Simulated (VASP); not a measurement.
Here is a VASP 6.6.1 calculation.

Contents of INCAR:

```
SYSTEM = FeCuNi
PREC     = Accurate       ! precision mode
ENCUT    = 520            ! plane-wave cutoff, eV
EDIFF    = 1E-7           ! SCF threshold, eV
ISMEAR   = -1             ! smearing method
SIGMA    = 0.05           ! smearing width, eV
LREAL    = .False.        ! projectors in reciprocal space
LASPH    = .True.         ! aspherical terms in the spheres
NELM     = 120            ! most SCF steps
ALGO     = Normal         ! electronic algorithm
ISIF     = 2              ! what is computed and relaxed
LWAVE    = .False.        ! write WAVECAR
LCHARG   = .False.        ! write CHGCAR
ISPIN    = 2              ! spin polarisation
MAGMOM   = 0.6 1 3        ! initial moments
LORBIT   = 11             ! projections on sites
LMAXMIX  = 4              ! l up to which the mixer works
GGA      = PE             ! functional
NBANDS   = 26             ! bands
```

Contents of KPOINTS:

```
regular mesh
0
Gamma
  12 12 5
  0 0 0
```

POSCAR

```
FeCuNi
1.0
    2.4729181650      0.0000000000      0.0000000000
   -1.2364590825      2.1416099524      0.0000000000
    0.0000000000      0.0000000000      6.1756180000
Cu Ni Fe
1 1 1
Direct
    0.3333333333      0.6666666667      0.9998590000
    0.6666666667      0.3333333333      0.6577650000
    0.0000000000      0.0000000000      0.3423760000
```

Potentials or basis: VASP PAW PBE potentials, release 64 (Cu, Ni, Fe).

Run with:

```console
$ cat potpaw_PBE.64/Cu/POTCAR potpaw_PBE.64/Ni/POTCAR potpaw_PBE.64/Fe/POTCAR > POTCAR
$ mpirun -np 1 vasp_std > vasp.out
```

(1) What does it give for the site moments?

(2) Predict the band gap on the k mesh.

## Answers

(1) Cu +0.04; Ni +0.60; Fe +2.38 μB.

(2) none (metal or under the smearing width).

Run time: the PBE single point behind this (3 atoms in its input) needed 1.8 min of wall time on one MPI rank of Intel Xeon Platinum 8488C (Sapphire Rapids). The host was shared, so the time is rough.
